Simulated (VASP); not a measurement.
# ZrSnTe (P4/nmm) in VASP: a series of runs

ZrSnTe is run at these levels: PBEsol; tasks: relaxation of shape and atoms at fixed volume, single point.

Everything below comes from runs of VASP 6.6.1. Logs are shortened: lines on timing, memory, paths and dates and some standing lists are left out, and cuts for length are marked.

## 1. The cell of the first run

It takes space group P4/nmm (No. 129, tetragonal). The conventional cell has a = 4.001 Å, b = 4.001 Å, c = 8.596 Å, α = 90.00°, β = 90.00°, γ = 90.00°. Within 4.1 Å of Zr (site symmetry 4mm) lie 5 Te at 3.00 to 3.04 Å and 4 Sn at 3.03 Å and 4 Zr at 4.00 Å. Sn (site symmetry -4m2) has 8 Sn at 2.83 to 4.00 Å and 4 Zr at 3.03 Å and 4 Te at 3.84 Å within 4.1 Å. Te (site symmetry 4mm) has 5 Zr at 3.00 to 3.04 Å and 8 Te at 3.48 to 4.00 Å and 4 Sn at 3.84 Å within 4.1 Å.

## 2. Relaxation of shape and atoms at fixed volume, PBEsol (22.94 Å³/atom)

Input file INCAR:

```
SYSTEM = ZrSnTe
PREC = Accurate
ENCUT = 600
EDIFF = 1E-6
ISMEAR = 0
SIGMA = 0.1
LREAL = .FALSE.
LASPH = .TRUE.
NELM = 100
ALGO = Fast
ISIF = 4
LWAVE = .FALSE.
LCHARG = .FALSE.
GGA = PS
IBRION = 2
NSW = 50
EDIFFG = -0.01
```

Input file KPOINTS:

```
regular mesh
0
G
  10 10 4
  0 0 0
```

Input file POSCAR:

```
ZrSnTe
1.0
    4.0010203491      0.0000000000      0.0000000000
    0.0000000000      4.0010203491      0.0000000000
    0.0000000000      0.0000000000      8.5964750160
Zr Sn Te
2 2 2
Direct
    0.5000000000      0.0000000000      0.2645754299
    0.0000000000      0.5000000000      0.7354245701
    0.0000000000      0.0000000000      0.0000000000
    0.5000000000      0.5000000000      0.0000000000
    0.5000000000      0.0000000000      0.6182875588
    0.0000000000      0.5000000000      0.3817124412
```

Potentials or basis: VASP PAW PBE potentials, release 64 (Zr_sv, Sn_d, Te).

The run is started by

```
$ cat potpaw_PBE.64/Zr_sv/POTCAR potpaw_PBE.64/Sn_d/POTCAR potpaw_PBE.64/Te/POTCAR > POTCAR
$ mpirun -np 1 vasp_std > vasp.out
```

OUTCAR:

```text
SYSTEM = ZrSnTe
   PREC = Accurate
   ENCUT = 600
   EDIFF = 1E-6
   ISMEAR = 0
   LREAL = .FALSE.
   LASPH = .TRUE.
   NELM = 100
   ISIF = 4
   GGA = PS
   IBRION = 2
   NSW = 50
   EDIFFG = -0.01

 ion  position               nearest neighbor table
   1  0.500  0.000  0.265-   6 3.00   6 3.00   6 3.00   6 3.00   4 3.03   3 3.03   3 3.03   4 3.03
                             5 3.04
   2  0.000  0.500  0.735-   5 3.00   5 3.00   5 3.00   5 3.00   4 3.03   4 3.03   3 3.03   3 3.03
                             6 3.04
   3  0.000  0.000  0.000-   4 2.83   4 2.83   4 2.83   4 2.83   2 3.03   1 3.03   1 3.03   2 3.03

   4  0.500  0.500  0.000-   3 2.83   3 2.83   3 2.83   3 2.83   2 3.03   2 3.03   1 3.03   1 3.03

   5  0.500  0.000  0.618-   2 3.00   2 3.00   2 3.00   2 3.00   1 3.04   6 3.48   6 3.48   6 3.48
                             6 3.48
   6  0.000  0.500  0.382-   1 3.00   1 3.00   1 3.00   1 3.00   2 3.04   5 3.48   5 3.48   5 3.48
                             5 3.48

  LATTYP: Found a simple tetragonal cell.
 ALAT       =     4.0010203491
 C/A-ratio  =     2.1485706810

  Lattice vectors:

 A1 = (   4.0010203491,   0.0000000000,   0.0000000000)
 A2 = (   0.0000000000,   4.0010203491,   0.0000000000)
 A3 = (   0.0000000000,   0.0000000000,   8.5964750160)

Analysis of symmetry for initial positions (statically):
=====================================================================
 Subroutine PRICEL returns:
 Original cell was already a primitive cell.

 Routine SETGRP: Setting up the symmetry group for a
 simple tetragonal supercell.

 Subroutine GETGRP returns: Found 16 space group operations
 (whereof  8 operations were pure point group operations)
 out of a pool of 16 trial point group operations.

The static configuration has the point symmetry D_2d.
 The point group associated with its full space group is D_4h.

Analysis of symmetry for dynamics (positions and initial velocities):
=====================================================================
 Subroutine PRICEL returns:
 Original cell was already a primitive cell.

 Routine SETGRP: Setting up the symmetry group for a
 simple tetragonal supercell.

 Subroutine GETGRP returns: Found 16 space group operations
 (whereof  8 operations were pure point group operations)
 out of a pool of 16 trial point group operations.

The dynamic configuration has the point symmetry D_2d.
 The point group associated with its full space group is D_4h.

 Subroutine INISYM returns: Found 16 space group operations
 (whereof  8 operations are pure point group operations),
 and found     1 'primitive' translations

----------------------------------------------------------------------------------------

                                     Primitive cell

  volume of cell :     137.6138

  direct lattice vectors                    reciprocal lattice vectors
     4.001020349  0.000000000  0.000000000     0.249936244  0.000000000  0.000000000
     0.000000000  4.001020349  0.000000000     0.000000000  0.249936244  0.000000000
     0.000000000  0.000000000  8.596475016     0.000000000  0.000000000  0.116326750

  length of vectors
     4.001020349  4.001020349  8.596475016     0.249936244  0.249936244  0.116326750

  position of ions in fractional coordinates (direct lattice)
     0.500000000  0.000000000  0.264575430
     0.000000000  0.500000000  0.735424570
     0.000000000  0.000000000  0.000000000
     0.500000000  0.500000000  0.000000000
     0.500000000  0.000000000  0.618287559
     0.000000000  0.500000000  0.381712441

  ion indices of the primitive-cell ions
   primitive index   ion index
                 1           1
                 2           2
                 3           3
                 4           4
                 5           5
                 6           6

----------------------------------------------------------------------------------------

 KPOINTS: regular mesh

Automatic generation of k-mesh.
 Grid dimensions read from file:
 generate k-points for:   10   10    4

 Generating k-lattice:

  Cartesian coordinates                     Fractional coordinates (reciprocal lattice)
     0.024993624  0.000000000  0.000000000     0.100000000  0.000000000  0.000000000
     0.000000000  0.024993624  0.000000000     0.000000000  0.100000000  0.000000000
     0.000000000  0.000000000  0.029081687     0.000000000  0.000000000  0.250000000

  Length of vectors
     0.024993624  0.024993624  0.029081687

  Shift w.r.t. Gamma in fractional coordinates (k-lattice)
     0.000000000  0.000000000  0.000000000

 Subroutine IBZKPT returns following result:
 ===========================================

 Found     63 irreducible k-points:

 Following reciprocal coordinates:
            Coordinates               Weight
  0.000000  0.000000  0.000000      1.000000
  0.100000  0.000000  0.000000      4.000000
  0.200000  0.000000  0.000000      4.000000
  0.300000  0.000000  0.000000      4.000000
  0.400000  0.000000  0.000000      4.000000
  0.500000  0.000000  0.000000      2.000000
[... 16 lines left out ...]
  0.100000  0.000000  0.250000      8.000000
  0.200000  0.000000  0.250000      8.000000
 [... further k-points ...]
   k-points           NKPTS =     63   k-points in BZ     NKDIM =     63   number of bands    NBANDS=     38
   number of dos      NEDOS =    301   number of ions     NIONS =      6
   total plane-waves  NPLWV =  71680
   dimension x,y,z NGX =    32 NGY =   32 NGZ =   70
   dimension x,y,z NGXF=    64 NGYF=   64 NGZF=  140
   ions per type =               2   2   2
   NGX,Y,Z   is equivalent  to a cutoff of  13.30, 13.30, 13.54 a.u.
   NGXF,Y,Z  is equivalent  to a cutoff of  26.59, 26.59, 27.07 a.u.
 SYSTEM =  ZrSnTe
   PREC   = accura    normal or accurate (medium, high low for compatibility)
   ISTART =      0    job   : 0-new  1-cont  2-samecut
   ICHARG =      2    charge: 1-file 2-atom 10-const
   ISPIN  =      1    spin polarized calculation?
   LNONCOLLINEAR =      F non collinear calculations
   LSORBIT =      F    spin-orbit coupling
   LASPH  =      T    aspherical Exc in radial PAW
   ENCUT  =  600.0 eV  44.10 Ry    6.64 a.u.   7.99  7.99 17.17*2*pi/ulx,y,z
   NELM   =    100;   NELMIN=  2; NELMDL= -5     # of ELM steps
   EDIFF  = 0.1E-05   stopping-criterion for ELM
   LREAL  =      F    real-space projection
   EDIFFG = -.1E-01   stopping-criterion for IOM
   NSW    =     50    number of steps for IOM
   IBRION =      2    ionic relax: 0-MD 1-quasi-New 2-CG
   NFREE  =      1    steps in history (QN), initial steepest desc. (CG)
   ISIF   =      4    stress and relaxation
   ISYM   =      2    0-nonsym 1-usesym 2-fastsym
   POTIM  = 0.5000    time-step for ionic-motion
   TEBEG  =    0.0;   TEEND  =   0.0 temperature during run
   PSTRESS=    0.0 pullay stress
   NELECT =      64.0000    total number of electrons
   NUPDOWN=      -1.0000    fix difference up-down
   EMIN   =  10.00;   EMAX   =-10.00  energy-range for DOS
   EFERMI =   0.00;   METHOD = LEGACY
   ISMEAR =     0;   SIGMA  =   0.10  broadening in eV -4-tet -1-fermi 0-gaus
   EFERMI_NEDOS =   21; number of points for ismear=-14 and -15
   IALGO  =     68    algorithm
   IMIX   =      4    mixing-type and parameters
     AMIX     =   0.40;   BMIX     =  1.00
     AMIX_MAG =   1.60;   BMIX_MAG =  1.00
  volume/ion in A,a.u.               =      22.94       154.78
  Fermi-wavevector in a.u.,A,eV,Ry     =   1.268375  2.396880 21.888699  1.608774
  Thomas-Fermi vector in A             =   2.401473
   LORBIT       =      0    0 simple, 1 ext, 2 COOP (PROOUT), +10 PAW based schemes
   GGA     = PS    functional components
   LHFCALC =     F    Hartree Fock is set to
   AEXX    =    0.0000 exact exchange contribution
   IVDW    =     0    specifies the selected vdW correction
   LEPSILON=     F    determine dielectric tensor
   LRPA    =     F    only Hartree local field effects (RPA)
 conjugate gradient relaxation of ions
 non-spin polarized calculation
 RMM-DIIS sequential band-by-band and
 Gauss-broadening in eV      SIGMA  =   0.10
  energy-cutoff  :      600.00
  volume of cell :      137.61
 maximum number of plane-waves:      4640
 NGX is ok and might be reduce to    32
   NGX = 15   NGY = 15   NGZ = 35

--------------------------------------- Ionic step        1  -------------------------------------------

 number of electron      63.9999997 magnetization

 Free energy of the ion-electron system (eV)
  ---------------------------------------------------
  ext. energy  EPLUGINS =         0.00000000
  ---------------------------------------------------
  free energy    TOTEN  =       -38.25859345 eV

  energy without entropy =      -38.25271572  energy(sigma->0) =      -38.25565458

------------------------ aborting loop because EDIFF is reached ----------------------------------------

  FORCE on cell =-STRESS in cart. coord.  units (eV):
  Direction    XX          YY          ZZ          XY          YZ          ZX
  --------------------------------------------------------------------------------------
  -------------------------------------------------------------------------------------
  Total        2.7586024      2.7586024      2.7694430      0.0000000      0.0000000     -0.0000000
  in kB       32.1172072     32.1172072     32.2434196      0.0000000      0.0000000     -0.0000000
  external PRESSURE =      32.1592780 kB  Pullay stress =       0.0000000 kB
[... 105 lines left out ...]
  energy  without entropy=      -38.2528859796  energy(sigma->0) =      -38.25582111

--------------------------------------- Ionic step        4  -------------------------------------------

 number of electron      63.9999997 magnetization

 Free energy of the ion-electron system (eV)
  ---------------------------------------------------
  ext. energy  EPLUGINS =         0.00000000
  ---------------------------------------------------
  free energy    TOTEN  =       -38.25878002 eV

  energy without entropy =      -38.25290731  energy(sigma->0) =      -38.25584367

 E-fermi :  10.3142     XC(G=0): -11.1856

 val. band max:       10.3094232370   @ k =   0.4000   0.0000   0.2500
 cond. band min:      10.3828029112   @ k =   0.4000   0.0000   0.5000
 fundamental gap:      0.0733796742
 Fermi energy:        10.3142192362

 k-point     1 :       0.0000    0.0000    0.0000
  band No.  band energies     occupation
      1     -39.2261      2.00000
      2     -39.2255      2.00000
      3     -17.3203      2.00000
      4     -17.3203      2.00000
      5     -17.3201      2.00000
      6     -17.3201      2.00000
[... 973 lines left out ...]
     37      11.7981      0.00000
     38      12.4078      0.00000

 [... further k-points ...]
[... 5 lines left out ...]
  --------------------------------------------------------------------------------------
  -------------------------------------------------------------------------------------
  Total        2.7122361      2.7122361      2.6880637      0.0000000      0.0000000      0.0000000
  in kB       31.5773837     31.5773837     31.2959558      0.0000000      0.0000000      0.0000000
  external PRESSURE =      31.4835744 kB  Pullay stress =       0.0000000 kB
[... 21 lines left out ...]
  FREE ENERGIE OF THE ION-ELECTRON SYSTEM (eV)
  ---------------------------------------------------
  free  energy   TOTEN  =       -38.2587800189 eV

  energy  without entropy=      -38.2529073131  energy(sigma->0) =      -38.25584367

 reached required accuracy - stopping structural energy minimisation
```

It took 32 min on 1 thread of Intel Xeon Platinum 8259CL at 2.50GHz (Skylake/Cascade Lake), shared host; peak memory 0.54 GiB.

Results:

```
Free energy               : -38.2588 eV
Energy gained by relaxing : 0.0 meV/atom
Ionic steps               : 4
Pressure after relaxing   : 3.1 GPa
Band gap on the k mesh    : zero (bands 32 and 33 overlap by 0.17 eV)
```

Forces in eV/Å, atoms in the order of the input:
```
Zr   0.000  0.000  0.003
Zr   0.000  0.000 -0.003
Sn   0.000  0.000  0.000
Sn   0.000  0.000  0.000
Te   0.000  0.000  0.000
Te   0.000  0.000  0.000
```

Step by step:
```tsv
step	energy change (eV)	largest force (eV/Å)	pressure (GPa)	volume (Å³)
1	0.0000	0.0252	3.22	137.61
2	-0.0001	0.0201	3.16	137.61
3	-0.0002	0.0128	3.14	137.61
4	-0.0002	0.0025	3.15	137.61
```

Final structure:
```xyz
6
Lattice="4.0008 0.0000 0.0000 0.0000 4.0008 0.0000 0.0000 0.0000 8.5976" Properties=species:S:1:pos:R:3 pbc="T T T"
Zr    2.0004    0.0000    2.2772
Zr    4.0008    2.0004    6.3204
Sn    0.0000    0.0000    8.5976
Sn    2.0004    2.0004    8.5976
Te    2.0004    0.0000    5.3130
Te    0.0000    2.0004    3.2846
```

Caveat: the PAW data sets were made with another functional, which shifts forces and pressure a little; spin-orbit coupling is left out, which moves the levels of the heavy elements.

## 3. Single point, PBEsol (22.94 Å³/atom)

Input file INCAR:

```
PREC = Accurate
ENCUT = 520
EDIFF = 1E-6
ISMEAR = 0
SIGMA = 0.1
LREAL = False
LASPH = True
NELM = 60
ALGO = Fast
ISIF = 2
LWAVE = False
LCHARG = False
GGA = PS
NBANDS = 41
```

Input file KPOINTS:

```
Automatic mesh
0
Gamma
  10 10 4
```

Input file POSCAR:

```
ZrSnTe
1.0
    4.0009545757      0.0000000000      0.0000000000
    0.0000000000      4.0009545757      0.0000000000
    0.0000000000      0.0000000000      8.5967576830
Zr Sn Te
2 2 2
Direct
    0.5000000000      0.0000000000      0.2649472720
    0.0000000000      0.5000000000      0.7350527280
    0.0000000000      0.0000000000      0.0000000000
    0.5000000000      0.5000000000      0.0000000000
    0.5000000000      0.0000000000      0.6180593996
    0.0000000000      0.5000000000      0.3819406004
```

Potentials or basis: VASP PAW PBE potentials, release 64 (Zr_sv, Sn_d, Te).

The run is started by

```
$ cat potpaw_PBE.64/Zr_sv/POTCAR potpaw_PBE.64/Sn_d/POTCAR potpaw_PBE.64/Te/POTCAR > POTCAR
$ mpirun -np 1 vasp_std > vasp.out
```

Run time: 39 min. Hardware: 1 thread of Intel Xeon 8259CL, shared host; peak memory 0.47 GiB.

Results (log left out):

| Quantity | Value |
| --- | --- |
| Free energy | -38.2579 eV |
| Pressure | 3.1 GPa |
| Largest force | 0.020 eV/Å |
| Band gap on the k mesh | zero (bands 32 and 33 overlap by 0.17 eV) |

Forces in eV/Å, atoms in the order of the input:
```
Zr   0.000  0.000 -0.020
Zr   0.000  0.000  0.020
Sn   0.000  0.000  0.000
Sn   0.000  0.000  0.000
Te   0.000  0.000 -0.008
Te   0.000  0.000  0.008
```

Levels at points of the mesh, in eV from the Fermi level:
```
           k point  band 30  band 31  band 32  band 33  band 34  band 35
(0.00, 0.00, 0.00)    -1.12    -1.12    -0.44     0.10     0.10     0.62
(0.50, 0.00, 0.00)    -1.59    -0.67    -0.67     0.70     0.70     1.53
(0.50, 0.50, 0.00)    -3.24    -2.12    -2.12     1.91     1.91     1.93
(0.00, 0.00, 0.50)    -2.27    -1.07    -1.07     0.53     0.59     0.62
(0.50, 0.00, 0.50)    -1.50    -0.34    -0.34     0.96     0.96     1.43
(0.50, 0.50, 0.50)    -3.09    -2.28    -2.28     1.30     1.30     1.93
```

Caveat: the cell stands under pressure; the PAW data sets were made with another functional, which shifts forces and pressure a little; spin-orbit coupling is left out, which moves the levels of the heavy elements.

## 4. Single point, PBEsol

This run uses another cell than the first one, of 23.64 Å³/atom.

Input file INCAR:

```
PREC     = Accurate       # precision mode
ENCUT    = 520            # plane-wave cutoff, eV
EDIFF    = 1E-6           # SCF threshold, eV
ISMEAR   = 0              # smearing method
SIGMA    = 0.1            # smearing width, eV
LREAL    = F              # projectors in reciprocal space
LASPH    = T              # aspherical terms in the spheres
NELM     = 100            # most SCF steps
ALGO     = Fast           # electronic algorithm
ISIF     = 2              # what is computed and relaxed
LWAVE    = F              # write WAVECAR
LCHARG   = F              # write CHGCAR
GGA      = PS             # functional
NBANDS   = 41             # bands
```

KPOINTS is that of step 3.

Input file POSCAR:

```
ZrSnTe
1.0
    4.0418499076      0.0000000000      0.0000000000
    0.0000000000      4.0418499076      0.0000000000
    0.0000000000      0.0000000000      8.6842002293
Zr Sn Te
2 2 2
Direct
    0.5000000000      0.0000000000      0.2645754297
    0.0000000000      0.5000000000      0.7354245703
    0.0000000000      0.0000000000      0.0000000000
    0.5000000000      0.5000000000      0.0000000000
    0.5000000000      0.0000000000      0.6182875592
    0.0000000000      0.5000000000      0.3817124408
```

The run is started by

```
$ cat potpaw_PBE.64/Zr_sv/POTCAR potpaw_PBE.64/Sn_d/POTCAR potpaw_PBE.64/Te/POTCAR > POTCAR
$ mpirun -np 1 vasp_std > vasp.out
```

It took 41 min on 1 thread of Intel Xeon 8259CL, shared host; peak memory 0.48 GiB.

It converged, with:

```yaml
Free_energy: -38.3006 eV
Pressure: 0.0 GPa
Largest_force: 0.016 eV/Å
Band_gap_on_the_k_mesh: zero (bands 32 and 33 overlap by 0.16 eV)
```

Forces on the atoms (eV/Å):
```
Zr   0.000  0.000 -0.016
Zr   0.000  0.000  0.016
Sn   0.000  0.000  0.000
Sn   0.000  0.000  0.000
Te   0.000  0.000 -0.008
Te   0.000  0.000  0.008
```

Levels at points of the mesh, in eV from the Fermi level:
| k point | band 29 | band 30 | band 31 | band 32 | band 33 | band 34 | band 35 | band 36 |
| --- | --- | --- | --- | --- | --- | --- | --- | --- |
| (0.00, 0.00, 0.00) | -1.96 | -1.13 | -1.13 | -0.47 | 0.05 | 0.10 | 0.60 | 0.68 |
| (0.50, 0.00, 0.00) | -1.55 | -1.55 | -0.65 | -0.65 | 0.65 | 0.65 | 1.47 | 1.47 |
| (0.50, 0.50, 0.00) | -3.19 | -3.19 | -2.05 | -2.05 | 1.83 | 1.83 | 1.84 | 1.85 |
| (0.00, 0.00, 0.50) | -2.36 | -2.17 | -1.10 | -1.10 | 0.49 | 0.51 | 0.60 | 0.68 |
| (0.50, 0.00, 0.50) | -1.45 | -1.45 | -0.34 | -0.34 | 0.90 | 0.90 | 1.41 | 1.41 |
| (0.50, 0.50, 0.50) | -3.01 | -3.01 | -2.20 | -2.20 | 1.24 | 1.24 | 1.84 | 1.84 |

Caveat: the PAW data sets were made with another functional, which shifts forces and pressure a little; spin-orbit coupling is left out, which moves the levels of the heavy elements.

[end of part 1 of 2]

The gap in the log of VASP goes by the Fermi energy; the results here count the filled bands.